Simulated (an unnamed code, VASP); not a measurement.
# Cross-check of As2S3 between VASP and the unnamed code, part 2 of 2

Wanted: the spread between two codes on one cell, functional and k mesh. Of the first pair: The structure shown is the start of the unnamed-code relaxation below; VASP solves that cell, so the two are compared at the walk's first step.

VASP 6.6.1 and the unnamed code.

So far: The structure; the unnamed code: relaxation, PBE with D3(BJ); VASP: single point, PBE with D3(BJ), start cell, pair 1.

**4. Side by side**

Known differences besides the potentials themselves: the unnamed code cuts the interaction across the vacuum, VASP repeats the sheet with a dipole correction (LDIPOL); the data sets hold 96 valence electrons in the unnamed code (on its PAW soft_1 files) and 56 in VASP; the cutoff is 420 eV in the unnamed code and 400 eV in VASP. Total energies have different zeros and are not compared.

Forces (eV/Å; atoms numbered as in POSCAR):

```csv
atom,"unnamed code x, y, z","VASP x, y, z"
S1,"0.080, -0.062, -0.263","0.085, -0.067, -0.278"
S2,"-0.099, -0.067, -0.200","-0.104, -0.072, -0.214"
S3,"0.143, -0.208, 0.000","0.157, -0.231, -0.001"
S4,"-0.140, -0.188, -0.012","-0.155, -0.211, -0.013"
S5,"0.107, -0.142, 0.305","0.117, -0.150, 0.319"
S6,"-0.108, -0.159, 0.255","-0.118, -0.168, 0.268"
As7,"-0.111, 0.197, -0.209","-0.125, 0.212, -0.225"
As8,"0.092, 0.181, -0.189","0.105, 0.194, -0.206"
As9,"-0.025, 0.226, 0.180","-0.028, 0.248, 0.199"
As10,"0.062, 0.222, 0.133","0.066, 0.244, 0.152"
```

The forces differ by 14 meV/Å r.m.s., which is 7.8 % of the r.m.s. force of 0.177 eV/Å (both taken over all components). Where the cell holds vacuum, a pressure given here is an average over it and none of the material.

**5. The unnamed code: relaxation, PBE with D3(BJ)**

This run makes the geometry at which the two programs are then compared.

The structure compared here is the end of the unnamed-code relaxation.

This is the run of step 2 again, met here at its other cell.

**6. VASP: single point, PBE with D3(BJ), relaxed cell, pair 2**

The same cell, functional, mesh and smearing now go to VASP, with its own data sets.

INCAR reads:

```
SYSTEM = As2S3
PREC = Accurate
ENCUT = 400
EDIFF = 1E-06
NELM = 120
ISMEAR = -1
SIGMA = 0.02
LREAL = .FALSE.
ALGO = Normal
GGA = PE
IVDW = 12
NBANDS = 38
LORBIT = 11
LWAVE = .FALSE.
LCHARG = .FALSE.
ISIF = 2
LDIPOL = .TRUE.
IDIPOL = 3
DIPOL = 0.5 0.5 0.5
LVHAR = .TRUE.
LASPH = .TRUE.
GGA_COMPAT = .FALSE.
EFERMI = MIDGAP
NELMDL = -8
KPAR = 2
```

POSCAR reads:

```
As2S3
1.0
    5.8670949069     -0.0055456999      0.0000000000
    0.0131531213      8.6120453409      0.0000000000
    0.0000000000      0.0000000000     32.2000000000
S As
6 4
Direct
    0.3059733602      0.7711506235      0.4605962444
    0.0618591144      0.2705395230      0.4609349476
    0.8056826654      0.6475102127      0.4992038169
    0.5620317576      0.1475689086      0.4998994623
    0.0153490703      0.9834420927      0.5399817736
    0.3521391439      0.4848432675      0.5399325658
    0.9578112768      0.8769933328      0.4757052738
    0.4099828335      0.3765123340      0.4759067932
    0.4656035102      0.7323182814      0.5245337137
    0.9030887977      0.2315797138      0.5249372760
```

KPOINTS reads:

```
Automatic mesh
0
Gamma
4 2 1
0 0 0
```

Potentials, in the order of the species: S and As (PBE family, release 64).

Started as:

```console
$ mpirun -np 2 vasp_std
```

Numbers of over 12 decimals in the logs are rounded to 6 here.

The log of the run:

```text
[... set-up lines as in an earlier step ...]
 entering main loop
       N       E                     dE             d eps       ncg     rms          rms(c)
DAV:   1     0.418709982220E+03    0.41871E+03   -0.13669E+04   512   0.778E+02
DAV:   2     0.532138153203E+02   -0.36550E+03   -0.35392E+03   714   0.157E+02
DAV:   3    -0.410879317173E+02   -0.94302E+02   -0.93713E+02   552   0.872E+01
DAV:   4    -0.459545037335E+02   -0.48666E+01   -0.47974E+01   594   0.251E+01
[...]
DAV:  26    -0.446289935226E+02   -0.23093E-05   -0.37622E-08   386   0.518E-04    0.188E-04
DAV:  27    -0.446289947176E+02   -0.11950E-05   -0.14386E-08   348   0.364E-04    0.689E-05
DAV:  28    -0.446289955582E+02   -0.84058E-06   -0.12803E-08   374   0.284E-04
   1 F= -.46429625E+02 E0= -.46429625E+02  d E =0.000000E+00
```

Parts of OUTCAR (step 6):

```text
 Edisp (eV)   -1.80063

  Total       0.08352     0.06085     0.06518     0.00016     0.00288    -0.00020
  in kB       0.08225     0.05992     0.06419     0.00015     0.00284    -0.00019
  external pressure =        0.07 kB  Pullay stress =        0.00 kB

 POSITION                                       TOTAL-FORCE (eV/Angst)
 -----------------------------------------------------------------------------------
      1.80532      6.63949     14.83120         0.000953     -0.003708     -0.012352
      0.36649      2.32956     14.84211        -0.001348     -0.002883     -0.013312
      4.73553      5.57192     16.07436         0.013772     -0.019337     -0.000324
      3.29943      1.26775     16.09676        -0.013581     -0.018026     -0.002706
      0.10299      8.46936     17.38741         0.010238     -0.006380      0.010963
      2.07241      4.17354     17.38583        -0.008932     -0.006157      0.010727
      5.63110      7.54739     15.31771        -0.009329      0.011693     -0.015398
      2.41036      3.24027     15.32420         0.009456      0.010526     -0.014951
      2.74137      6.30418     16.88999        -0.003358      0.017643      0.018768
      5.30155      1.98937     16.90298         0.002129      0.016629      0.018586
 -----------------------------------------------------------------------------------
    total drift:                                0.000648     -0.000454      0.000925

  FREE ENERGIE OF THE ION-ELECTRON SYSTEM (eV)
  ---------------------------------------------------
  free  energy   TOTEN  =       -46.4296247472 eV

  energy  without entropy=      -46.4296247472  energy(sigma->0) =      -46.42962475

[... 1 part as in an earlier step ...]

[... 2 further parts left out ...]
[key lines of the parts left out:]
E-fermi :  -3.2907
```

**7. Side by side**

What differs besides the data sets and the points named for the pairs above, as far as they apply: the data sets hold 96 valence electrons in the unnamed code (on its PAW soft_1 files) and 56 in VASP. Total energies have different zeros and are not compared.

Both answers:

```csv
quantity,unnamed code,VASP,difference
gap on the k mesh (eV),2.185,2.190,-0.005
```

The largest component of a force difference here is 18 meV/Å. A gap on the mesh is an upper bound, since the band edges may lie between its points. Where the cell holds vacuum, a pressure given here is an average over it and none of the material.

**8. Outcome**

| Property | Result |
| --- | --- |
| r.m.s. force difference (single point, PBE with D3(BJ), start cell, pair 1) | 14 meV/Å |
| difference in gap on the k mesh (single point, PBE with D3(BJ), relaxed cell, pair 2) | -0.0051 eV |
| r.m.s. force difference (single point, PBE with D3(BJ), relaxed cell, pair 2) | 11 meV/Å |

What this shows: The r.m.s. force difference is 14 meV/Å (single point, PBE with D3(BJ), start cell, pair 1), beyond the 12 meV/Å picked in this series as the mark of a large difference. The data sets hold unlike numbers of valence electrons (96 in the unnamed code and 56 in VASP), so part of the differences may come from the potentials. What causes the difference of the single point, PBE with D3(BJ), start cell, pair 1 pair stays open here. Such differences can come from data sets, numerical settings and the points named under the comparisons, not from the functional's error against experiment.

[Lines on the potential files, build, host, timing and source positions are cut from VASP's logs without a mark.]

[Logs are printed without paths, hosts, clocks, repeated set-up lines and the standing remarks that a program may print on its own settings, such as how far it seeks lower states.]

[Hosts, paths, dates, database ids (printed as entryN), source tags and the programs' standing remarks are cut or masked in the printed files.]

[VASP runs that did not converge can be left out without a line of their own.]
